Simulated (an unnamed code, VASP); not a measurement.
# MoSe2 in two plane-wave programs, part 2 of 2

One calculation is typed for both programs; each brings its own data sets. How far apart do they land? Of the first pair: The structure shown is the start of the unnamed-code relaxation below; VASP solves that cell, so the two are compared at the walk's first step.

VASP 6.6.1 and the unnamed code.

So far: The structure; the unnamed code: relaxation, revPBE; VASP: single point, revPBE, start cell, pair 1.

## (3) VASP: single point, revPBE, start cell, pair 1 (continued)

Level of this step: revPBE, no spin polarisation; plane waves and PAW (Mo_sv, Se) (VASP).

Numbers of over 12 decimals in the logs are rounded to 6 here.

Parts of OUTCAR (step 3):

```text
ion  position               nearest neighbor table
   1  0.333  0.333  0.314-   2 2.56   2 2.56   2 2.56   3 2.56   3 2.56   3 2.56
   2  0.000  0.000  0.260-   1 2.56   1 2.56   1 2.56
   3  0.667  0.667  0.368-   1 2.56   1 2.56   1 2.56

  LATTYP: Found a hexagonal cell.
 ALAT       =     3.4062118938
 C/A-ratio  =     8.9156467499

 Subroutine GETGRP returns: Found 12 space group operations
 (whereof  6 operations were pure point group operations)

The static configuration has the point symmetry C_3v.
 The point group associated with its full space group is D_3d.

 Found     10 irreducible k-points:

   k-points           NKPTS =     10   k-points in BZ     NKDIM =     10   number of bands    NBANDS=     19

   dimension x,y,z NGX =    24 NGY =   24 NGZ =  200
   dimension x,y,z NGXF=    48 NGYF=   48 NGZF=  400

   ENCUT  =  400.0 eV  29.40 Ry    5.42 a.u.   5.55  5.55 49.52*2*pi/ulx,y,z

   NELECT =      26.0000    total number of electrons

 k-points in reciprocal lattice and weights: Automatic mesh
   0.00000000  0.00000000  0.00000000       0.016
   0.12500000  0.00000000  0.00000000       0.094
   0.25000000  0.00000000  0.00000000       0.094
   0.37500000  0.00000000  0.00000000       0.094
   0.50000000  0.00000000  0.00000000       0.047
   0.25000000  0.12500000  0.00000000       0.094
   0.37500000  0.12500000  0.00000000       0.188
   0.50000000  0.12500000  0.00000000       0.188
   0.50000000  0.25000000  0.00000000       0.094
  -0.37500000  0.25000000  0.00000000       0.094

 dipolmoment           0.000000      0.000000     -0.000004 electrons x Angstroem

 average (electrostatic) potential at core
       1 -84.8076       2 -61.2051       3 -61.2051

 E-fermi :  -2.2343

 k-point     1 :       0.0000    0.0000    0.0000
  band No.  band energies     occupation
    ...
     11      -3.1753      2.00000
     12      -3.1753      2.00000
     13      -3.0107      2.00000
     14      -2.2266      0.92386
     15      -2.2266      0.92386
     16       0.8953      0.00000
     17       0.8953      0.00000
     18       1.6060      0.00000
     19       1.8455      0.00000

 k-point     2 :       0.1250    0.0000    0.0000
  band No.  band energies     occupation
    ...
      9      -5.6394      2.00000
     10      -4.4708      2.00000
     11      -4.1370      2.00000
     12      -3.6699      2.00000
     13      -3.1395      2.00000
     14      -2.0294      0.03272
     15      -1.8011      0.00035
     16       0.0721      0.00000
     17       0.7468      0.00000
     18       1.9694      0.00000
    ...

 k-point     3 :       0.2500    0.0000    0.0000
  band No.  band energies     occupation
    ...
      9      -6.1897      2.00000
     10      -5.5833      2.00000
     11      -4.3238      2.00000
     12      -4.0300      2.00000
     13      -3.5334      2.00000
     14      -1.7372      0.00010
     15      -1.5747      0.00000
     16      -0.1351      0.00000
     17       0.6859      0.00000
     18       2.7626      0.00000
    ...

  Total       -0.5515641     -0.5515640      1.0136300      0.0000000     -0.0000000      0.0000000
  in kB       -2.8960635     -2.8960632      5.3222047      0.0000000     -0.0000000      0.0000000
  external PRESSURE =      -0.1566406 kB  Pullay stress =       0.0000000 kB

  energy-cutoff  :      400.00
  volume of cell :      305.14
      direct lattice vectors                 reciprocal lattice vectors
     3.406212000  0.000000000  0.000000000     0.293581257 -0.169499225  0.000000000
     1.703106000  2.949866000  0.000000000     0.000000000  0.338998449  0.000000000
     0.000000000  0.000000000 30.368582000     0.000000000  0.000000000  0.032928768

 POSITION                                       TOTAL-FORCE (eV/Angst)
 -----------------------------------------------------------------------------------
      1.70311      0.98329      9.52875        -0.000000      0.000000     -0.000000
      0.00000      0.00000      7.88660         0.000000      0.000000     -0.345409
      3.40621      1.96658     11.17090         0.000000      0.000000      0.345409
 -----------------------------------------------------------------------------------
    total drift:                                0.000000     -0.000519     -0.000675

  FREE ENERGIE OF THE ION-ELECTRON SYSTEM (eV)
  ---------------------------------------------------
  free  energy   TOTEN  =       -18.2104891965 eV

  energy  without entropy=      -18.1979256195  energy(sigma->0) =      -18.20420741

 vacuum level on the upper side and lower side of the slab         2.271         2.272

 total charge
# of ion       s       p       d       tot
------------------------------------------
    1        2.269   6.172   3.857  12.298
    2        1.477   2.309   0.058   3.843
    3        1.477   2.309   0.058   3.843
--------------------------------------------------
tot          5.223  10.790   3.973  19.985

[... 3 further parts left out ...]
```

This run has no spin polarisation, so a moment on Mo, if there is one, isn't seen. The gap is under twice the smearing width, so the edge states are partly filled and the run can't tell a small gap from a semimetal.

## (4) Differences

Known differences besides the potentials themselves: the unnamed code cuts the interaction across the vacuum, VASP repeats the sheet with a dipole correction (LDIPOL); the data sets hold 46 valence electrons in the unnamed code (on its default PAW (the set named soft_2) files) and 26 in VASP; the cutoff is 420 eV in the unnamed code and 400 eV in VASP; the unnamed code makes its cores anew for this functional, VASP keeps those of its PBE data sets. Total energies have different zeros and are not compared.

Forces (eV/Å; atoms numbered as in POSCAR):

```csv
atom,"unnamed code x, y, z","VASP x, y, z"
Mo1,"0.000, 0.000, 0.000","0.000, 0.000, 0.000"
Se2,"0.000, 0.000, -0.317","0.000, 0.000, -0.345"
Se3,"0.000, 0.000, 0.317","0.000, 0.000, 0.345"
```

The forces differ by 13 meV/Å r.m.s., which is 8.2 % of the r.m.s. force of 0.163 eV/Å (both taken over all components). Where the cell holds vacuum, a pressure given here is an average over it and none of the material.

## (5) the unnamed code: relaxation, revPBE

This run makes the geometry at which the two programs are then compared.

The structure compared here is the end of the unnamed-code relaxation.

This is the run of step 2 again, met here at its other cell.

## (6) VASP: single point, revPBE, relaxed cell, pair 2

The same cell, functional, mesh and smearing now go to VASP, with its own data sets.

The input, INCAR:

```
SYSTEM = MoSe2
PREC = Accurate
ENCUT = 400
EDIFF = 1E-06
NELM = 120
ISMEAR = -1
SIGMA = 0.05
LREAL = .FALSE.
ALGO = Normal
GGA = RE
NBANDS = 19
LASPH = .TRUE.
LORBIT = 11
LWAVE = .FALSE.
LCHARG = .FALSE.
ISIF = 2
LDIPOL = .TRUE.
IDIPOL = 3
DIPOL = 0.5 0.5 0.314
LVHAR = .TRUE.
GGA_COMPAT = .FALSE.
NELMDL = -8
```

The input, POSCAR:

```
MoSe2
1.0
    3.3159793942      0.0000000000      0.0000000000
    1.6579896971      2.8717223938      0.0000000000
    0.0000000000      0.0000000000     30.3685822529
Mo Se
1 2
Direct
    0.3333333333      0.3333333333      0.3137699707
    0.0000000000      0.0000000000      0.2573031333
    0.6666666667      0.6666666667      0.3702368082
```

The input, KPOINTS:

```
Automatic mesh
0
Gamma
8 8 1
0 0 0
```

PAW data sets: Mo_sv and Se (PBE family, release 64).

Command:

```console
> mpirun -np 1 vasp_std
```

Output:

```text
[banner, memory and clock lines left out]
running    1 mpi-ranks, on    1 nodes
[...]
[... a notice as in an earlier step ...]

 LDA part: xc-table for (Slater+PW92), standard interpolation
 POSCAR, INCAR and KPOINTS ok, starting setup
[...]
entering main loop
       N       E                     dE             d eps       ncg     rms          rms(c)
DAV:   1     0.126396390428E+03    0.12640E+03   -0.11440E+04   540   0.823E+02
DAV:   2    -0.852660121244E+01   -0.13492E+03   -0.13218E+03   550   0.188E+02
DAV:   3    -0.191706205312E+02   -0.10644E+02   -0.10424E+02   527   0.484E+01
DAV:   4    -0.192907329012E+02   -0.12011E+00   -0.11955E+00   530   0.566E+00
[...]
DAV:  24    -0.182500522305E+02   -0.44970E-05   -0.14934E-07   325   0.950E-04    0.126E-04
DAV:  25    -0.182500535403E+02   -0.13098E-05   -0.10465E-08   296   0.365E-04    0.688E-05
DAV:  26    -0.182500541811E+02   -0.64085E-06   -0.12400E-08   279   0.308E-04
   1 F= -.18250054E+02 E0= -.18241823E+02  d E =-.164627E-01
```

OUTCAR, selected parts (step 6):

```text
  Total       -0.0317163     -0.0317163     -0.0181049      0.0000000     -0.0000000      0.0000000
  in kB       -0.1757173     -0.1757173     -0.1003063      0.0000000     -0.0000000      0.0000000
  external PRESSURE =      -0.1505803 kB  Pullay stress =       0.0000000 kB

 POSITION                                       TOTAL-FORCE (eV/Angst)
 -----------------------------------------------------------------------------------
      1.65799      0.95724      9.52875         0.000000      0.000000      0.000000
      0.00000      0.00000      7.81393         0.000000     -0.000000     -0.030191
      3.31598      1.91448     11.24357        -0.000000      0.000000      0.030191
 -----------------------------------------------------------------------------------
    total drift:                                0.000000      0.000000      0.000024

  FREE ENERGIE OF THE ION-ELECTRON SYSTEM (eV)
  ---------------------------------------------------
  free  energy   TOTEN  =       -18.2500541811 eV

  energy  without entropy=      -18.2335914734  energy(sigma->0) =      -18.24182283

[... 1 part as in an earlier step ...]

[... 2 further parts left out ...]
[key lines of the parts left out:]
E-fermi :  -2.0860
```

## (7) Comparison

What differs besides the data sets and the points named for the pairs above, as far as they apply: the data sets hold 46 valence electrons in the unnamed code (on its default PAW (the set named soft_2) files) and 26 in VASP. Total energies have different zeros and are not compared.

The largest component of a force difference here is 29 meV/Å. Where the cell holds vacuum, a pressure given here is an average over it and none of the material.

## (8) Results

- r.m.s. force difference (single point, revPBE, start cell, pair 1): 13 meV/Å
- r.m.s. force difference (single point, revPBE, relaxed cell, pair 2): 14 meV/Å

**Reading.** The r.m.s. force difference is 14 meV/Å (single point, revPBE, relaxed cell, pair 2), beyond the 12 meV/Å picked in this series as the mark of a large difference. The data sets hold unlike numbers of valence electrons (46 in the unnamed code and 26 in VASP), so part of the differences may come from the potentials. What causes the difference of the single point, revPBE, start cell, pair 1 pair stays open here. What causes the difference of the single point, revPBE, relaxed cell, pair 2 pair stays open here. Such differences can come from data sets, numerical settings and the points named under the comparisons, not from the functional's error against experiment.

[Lines on the potential files, build, host, timing and source positions are cut from VASP's logs without a mark.]

[Logs are printed without paths, hosts, clocks, repeated set-up lines and the standing remarks that a program may print on its own settings, such as how far it seeks lower states.]

[Hosts, paths, dates, database ids (printed as entryN), source tags and the programs' standing remarks are cut or masked in the printed files.]

[VASP runs that did not converge can be left out without a line of their own.]
